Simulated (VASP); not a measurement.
# NaAg2 (Fd-3m) in VASP: single point with PBEsol

Aim: the single point of NaAg2 with PBEsol.

All numbers are computed with VASP 6.6.1; they aren't measurements. Logs are shortened: lines on timing, memory, paths and dates and some standing lists are left out, and cuts for length are marked.

## 1. The cell of the first run

The structure is cubic, space group Fd-3m (No. 227). The conventional cell has a = 7.923 Å, b = 7.923 Å, c = 7.923 Å, α = 90.00°, β = 90.00°, γ = 90.00°. Na (site symmetry -43m) has 12 Ag at 3.28 Å and 4 Na at 3.43 Å within 4.3 Å. Ag (site symmetry -3m) has 6 Ag at 2.80 Å and 6 Na at 3.28 Å within 3.7 Å.

## 2. Single point, PBEsol

File INCAR:

```
PREC     = Accurate       # precision mode
ENCUT    = 500            # plane-wave cutoff, eV
EDIFF    = 1E-6           # SCF threshold, eV
ISMEAR   = -1             # smearing method
SIGMA    = 0.05           # smearing width, eV
LREAL    = F              # projectors in reciprocal space
LASPH    = T              # aspherical terms in the spheres
NELM     = 120            # most SCF steps
ALGO     = Normal         # electronic algorithm
ISIF     = 2              # what is computed and relaxed
LWAVE    = F              # write WAVECAR
LCHARG   = F              # write CHGCAR
GGA      = PS             # functional
NBANDS   = 38             # bands
GGA_COMPAT= F
```

File KPOINTS:

```
Automatic mesh
0
Gamma
  6 6 6
```

File POSCAR:

```
NaAg2
1.0
    0.0000000000      3.9615000000      3.9615000000
    3.9615000000      0.0000000000      3.9615000000
    3.9615000000      3.9615000000      0.0000000000
Na Ag
2 4
Direct
    0.0000000000      0.0000000000      0.0000000000
    0.2500000000      0.2500000000      0.2500000000
    0.6250000000      0.6250000000      0.6250000000
    0.1250000000      0.6250000000      0.6250000000
    0.6250000000      0.6250000000      0.1250000000
    0.6250000000      0.1250000000      0.6250000000
```

Potentials or basis: VASP PAW PBE potentials, release 64 (Na_pv, Ag).

The run is started by

```bash
$ cat potpaw_PBE.64/Na_pv/POTCAR potpaw_PBE.64/Ag/POTCAR > POTCAR
$ mpirun -np 1 vasp_std > vasp.out
```

OUTCAR:

```text
PREC = Accurate
   ENCUT = 500
   EDIFF = 1E-6
   ISMEAR = -1
   LREAL = F
   LASPH = T
   NELM = 120
   ISIF = 2
   GGA = PS

 ion  position               nearest neighbor table
   1  0.000  0.000  0.000-
   2  0.250  0.250  0.250-
   3  0.625  0.625  0.625-   4 2.80   5 2.80   6 2.80   5 2.80   6 2.80   4 2.80
   4  0.125  0.625  0.625-   3 2.80   5 2.80   6 2.80   3 2.80   5 2.80   6 2.80
   5  0.625  0.625  0.125-   3 2.80   3 2.80   4 2.80   6 2.80   6 2.80   4 2.80
   6  0.625  0.125  0.625-   3 2.80   5 2.80   3 2.80   4 2.80   5 2.80   4 2.80

  LATTYP: Found a face centered cubic cell.
 ALAT       =     7.9230000000

  Lattice vectors:

 A1 = (   0.0000000000,   3.9615000000,   3.9615000000)
 A2 = (   3.9615000000,   0.0000000000,   3.9615000000)
 A3 = (   3.9615000000,   3.9615000000,   0.0000000000)

Analysis of symmetry for initial positions (statically):
=====================================================================
 Subroutine PRICEL returns:
 Original cell was already a primitive cell.

 Routine SETGRP: Setting up the symmetry group for a
 face centered cubic supercell.

 Subroutine GETGRP returns: Found 48 space group operations
 (whereof 24 operations were pure point group operations)
 out of a pool of 48 trial point group operations.

The static configuration has the point symmetry T_d .
 The point group associated with its full space group is O_h .

Analysis of symmetry for dynamics (positions and initial velocities):
=====================================================================
 Subroutine PRICEL returns:
 Original cell was already a primitive cell.

 Routine SETGRP: Setting up the symmetry group for a
 face centered cubic supercell.

 Subroutine GETGRP returns: Found 48 space group operations
 (whereof 24 operations were pure point group operations)
 out of a pool of 48 trial point group operations.

The dynamic configuration has the point symmetry T_d .
 The point group associated with its full space group is O_h .

 Subroutine INISYM returns: Found 48 space group operations
 (whereof 24 operations are pure point group operations),
 and found     1 'primitive' translations

----------------------------------------------------------------------------------------

                                     Primitive cell

  volume of cell :     124.3395

  direct lattice vectors                    reciprocal lattice vectors
     0.000000000  3.961500000  3.961500000    -0.126214818  0.126214818  0.126214818
     3.961500000  0.000000000  3.961500000     0.126214818 -0.126214818  0.126214818
     3.961500000  3.961500000  0.000000000     0.126214818  0.126214818 -0.126214818

  length of vectors
     5.602407027  5.602407027  5.602407027     0.218610477  0.218610477  0.218610477

  position of ions in fractional coordinates (direct lattice)
     0.000000000  0.000000000  0.000000000
     0.250000000  0.250000000  0.250000000
     0.625000000  0.625000000  0.625000000
     0.125000000  0.625000000  0.625000000
     0.625000000  0.625000000  0.125000000
     0.625000000  0.125000000  0.625000000

  ion indices of the primitive-cell ions
   primitive index   ion index
                 1           1
                 2           2
                 3           3
                 4           4
                 5           5
                 6           6

----------------------------------------------------------------------------------------

 KPOINTS: Automatic mesh

Automatic generation of k-mesh.
 Grid dimensions read from file:
 generate k-points for:    6    6    6

 Generating k-lattice:

  Cartesian coordinates                     Fractional coordinates (reciprocal lattice)
    -0.021035803  0.021035803  0.021035803     0.166666667  0.000000000  0.000000000
     0.021035803 -0.021035803  0.021035803     0.000000000  0.166666667  0.000000000
     0.021035803  0.021035803 -0.021035803     0.000000000  0.000000000  0.166666667

  Length of vectors
     0.036435079  0.036435079  0.036435079

  Shift w.r.t. Gamma in fractional coordinates (k-lattice)
     0.000000000  0.000000000  0.000000000

 Subroutine IBZKPT returns following result:
 ===========================================

 Found     16 irreducible k-points:

 Following reciprocal coordinates:
            Coordinates               Weight
  0.000000  0.000000  0.000000      1.000000
  0.166667  0.000000  0.000000      8.000000
  0.333333  0.000000  0.000000      8.000000
  0.500000  0.000000  0.000000      4.000000
  0.166667  0.166667  0.000000      6.000000
  0.333333  0.166667  0.000000     24.000000
[... 8 lines left out ...]
 -0.333333  0.333333  0.166667     24.000000
 -0.333333  0.500000  0.166667     12.000000
   k-points           NKPTS =     16   k-points in BZ     NKDIM =     16   number of bands    NBANDS=     38
   number of dos      NEDOS =    301   number of ions     NIONS =      6
   total plane-waves  NPLWV =  74088
   dimension x,y,z NGX =    42 NGY =   42 NGZ =   42
   dimension x,y,z NGXF=    84 NGYF=   84 NGZF=   84
   ions per type =               2   4
   NGX,Y,Z   is equivalent  to a cutoff of  12.46, 12.46, 12.46 a.u.
   NGXF,Y,Z  is equivalent  to a cutoff of  24.93, 24.93, 24.93 a.u.
 SYSTEM =  unknown system
   PREC   = accura    normal or accurate (medium, high low for compatibility)
   ISTART =      0    job   : 0-new  1-cont  2-samecut
   ICHARG =      2    charge: 1-file 2-atom 10-const
   ISPIN  =      1    spin polarized calculation?
   LNONCOLLINEAR =      F non collinear calculations
   LSORBIT =      F    spin-orbit coupling
   LASPH  =      T    aspherical Exc in radial PAW
   ENCUT  =  500.0 eV  36.75 Ry    6.06 a.u.  10.21 10.21 10.21*2*pi/ulx,y,z
   NELM   =    120;   NELMIN=  2; NELMDL= -5     # of ELM steps
   EDIFF  = 0.1E-05   stopping-criterion for ELM
   LREAL  =      F    real-space projection
   EDIFFG = 0.1E-04   stopping-criterion for IOM
   NSW    =      0    number of steps for IOM
   IBRION =     -1    ionic relax: 0-MD 1-quasi-New 2-CG
   NFREE  =      0    steps in history (QN), initial steepest desc. (CG)
   ISIF   =      2    stress and relaxation
   ISYM   =      2    0-nonsym 1-usesym 2-fastsym
   POTIM  = 0.5000    time-step for ionic-motion
   TEBEG  =    0.0;   TEEND  =   0.0 temperature during run
   PSTRESS=    0.0 pullay stress
   NELECT =      58.0000    total number of electrons
   NUPDOWN=      -1.0000    fix difference up-down
   EMIN   =  10.00;   EMAX   =-10.00  energy-range for DOS
   EFERMI =   0.00;   METHOD = LEGACY
   ISMEAR =    -1;   SIGMA  =   0.05  broadening in eV -4-tet -1-fermi 0-gaus
   EFERMI_NEDOS =   21; number of points for ismear=-14 and -15
   IALGO  =     38    algorithm
   IMIX   =      4    mixing-type and parameters
     AMIX     =   0.40;   BMIX     =  1.00
     AMIX_MAG =   1.60;   BMIX_MAG =  1.00
  volume/ion in A,a.u.               =      20.72       139.85
  Fermi-wavevector in a.u.,A,eV,Ry     =   1.269642  2.399275 21.932455  1.611990
  Thomas-Fermi vector in A             =   2.402672
   LORBIT       =      0    0 simple, 1 ext, 2 COOP (PROOUT), +10 PAW based schemes
   GGA     = PS    functional components
   LHFCALC =     F    Hartree Fock is set to
   AEXX    =    0.0000 exact exchange contribution
   IVDW    =     0    specifies the selected vdW correction
   LEPSILON=     F    determine dielectric tensor
   LRPA    =     F    only Hartree local field effects (RPA)
 non-spin polarized calculation
  energy-cutoff  :      500.00
  volume of cell :      124.34
 maximum number of plane-waves:      3173
 NGX is ok and might be reduce to    42
   NGX = 21   NGY = 21   NGZ = 21

 number of electron      58.0000001 magnetization

 Free energy of the ion-electron system (eV)
  ---------------------------------------------------
  ext. energy  EPLUGINS =         0.00000000
  ---------------------------------------------------
  free energy    TOTEN  =       -16.37564562 eV

  energy without entropy =      -16.35971271  energy(sigma->0) =      -16.36767916

 E-fermi :   4.7406     XC(G=0): -10.1517

 val. band max:        4.7299897684   @ k =   0.3333   0.1667   0.0000
 cond. band min:       4.7424147711   @ k =   0.5000   0.3333   0.1667
 fundamental gap:      0.0124250027
 Fermi energy:         4.7405696359

 k-point     1 :       0.0000    0.0000    0.0000
  band No.  band energies     occupation
      1     -19.1776      2.00000
      2     -19.1776      2.00000
      3     -19.1776      2.00000
      4     -19.1531      2.00000
      5     -19.1531      2.00000
      6     -19.1531      2.00000
[... 30 lines left out ...]
     37       9.9893      0.00000
     38      11.5749      0.00000

 k-point     2 :       0.1667    0.0000    0.0000
  band No.  band energies     occupation
      1     -19.1783      2.00000
      2     -19.1783      2.00000
      3     -19.1774      2.00000
      4     -19.1535      2.00000
      5     -19.1524      2.00000
      6     -19.1524      2.00000
[... 30 lines left out ...]
     37      10.7906      0.00000
     38      11.0091      0.00000

 k-point     3 :       0.3333    0.0000    0.0000
  band No.  band energies     occupation
      1     -19.1795      2.00000
      2     -19.1795      2.00000
      3     -19.1774      2.00000
      4     -19.1540      2.00000
      5     -19.1512      2.00000
      6     -19.1512      2.00000
[... 30 lines left out ...]
     37      11.3596      0.00000
     38      13.4685      0.00000

 k-point     4 :       0.5000    0.0000    0.0000
  band No.  band energies     occupation
      1     -19.1801      2.00000
      2     -19.1801      2.00000
      3     -19.1776      2.00000
      4     -19.1540      2.00000
      5     -19.1506      2.00000
      6     -19.1506      2.00000
[... 30 lines left out ...]
     37      12.4494      0.00000
     38      12.5492      0.00000
[... 375 lines left out ...]
      4     -19.1593      2.00000
      5     -19.1496      2.00000
      6     -19.1485      2.00000
[... 30 lines left out ...]
     37      11.7914      0.00000
     38      12.2807      0.00000

 k-point    15 :      -0.3333    0.3333    0.1667
  band No.  band energies     occupation
      1     -19.1834      2.00000
      2     -19.1819      2.00000
      3     -19.1701      2.00000
      4     -19.1610      2.00000
      5     -19.1490      2.00000
      6     -19.1478      2.00000
[... 30 lines left out ...]
     37      12.1649      0.00000
     38      13.0913      0.00000

 k-point    16 :      -0.3333    0.5000    0.1667
  band No.  band energies     occupation
      1     -19.1831      2.00000
      2     -19.1831      2.00000
      3     -19.1656      2.00000
      4     -19.1656      2.00000
      5     -19.1480      2.00000
      6     -19.1480      2.00000
[... 30 lines left out ...]
     37      12.8523      0.00000
     38      12.8523      0.00000

------------------------ aborting loop because EDIFF is reached ----------------------------------------

  FORCE on cell =-STRESS in cart. coord.  units (eV):
  Direction    XX          YY          ZZ          XY          YZ          ZX
  --------------------------------------------------------------------------------------
  -------------------------------------------------------------------------------------
  Total       -1.2685294     -1.2685294     -1.2685294      0.0000000      0.0000000     -0.0000000
  in kB      -16.3456484    -16.3456484    -16.3456484      0.0000000      0.0000000     -0.0000000
  external PRESSURE =     -16.3456484 kB  Pullay stress =       0.0000000 kB

 VOLUME and BASIS-vectors are now :
 -----------------------------------------------------------------------------
  energy-cutoff  :      500.00
  volume of cell :      124.34
      direct lattice vectors                 reciprocal lattice vectors
     0.000000000  3.961500000  3.961500000    -0.126214818  0.126214818  0.126214818
     3.961500000  0.000000000  3.961500000     0.126214818 -0.126214818  0.126214818
     3.961500000  3.961500000  0.000000000     0.126214818  0.126214818 -0.126214818

 POSITION                                       TOTAL-FORCE (eV/Angst)
 -----------------------------------------------------------------------------------
      0.00000      0.00000      0.00000         0.000000      0.000000      0.000000
      1.98075      1.98075      1.98075        -0.000000     -0.000000     -0.000000
      4.95188      4.95188      4.95188         0.000000      0.000000     -0.000000
      4.95188      2.97113      2.97113         0.000000      0.000000     -0.000000
      2.97113      2.97113      4.95188         0.000000      0.000000     -0.000000
      2.97113      4.95188      2.97113         0.000000      0.000000     -0.000000
 -----------------------------------------------------------------------------------
    total drift:                                0.000000      0.000000      0.000000

  FREE ENERGIE OF THE ION-ELECTRON SYSTEM (eV)
  ---------------------------------------------------
  free  energy   TOTEN  =       -16.3756456212 eV

  energy  without entropy=      -16.3597127079  energy(sigma->0) =      -16.36767916
```

Wall time 1.9 min (1 thread of Intel Xeon (Emerald Rapids), shared host); peak memory 0.28 GiB.

Results:

- Free energy: -16.3756 eV
- Pressure: -1.6 GPa
- Band gap on the k mesh: zero (bands 29 and 30 overlap by 2.20 eV)

Caveat: the PAW data sets were made with another functional, which shifts forces and pressure a little.
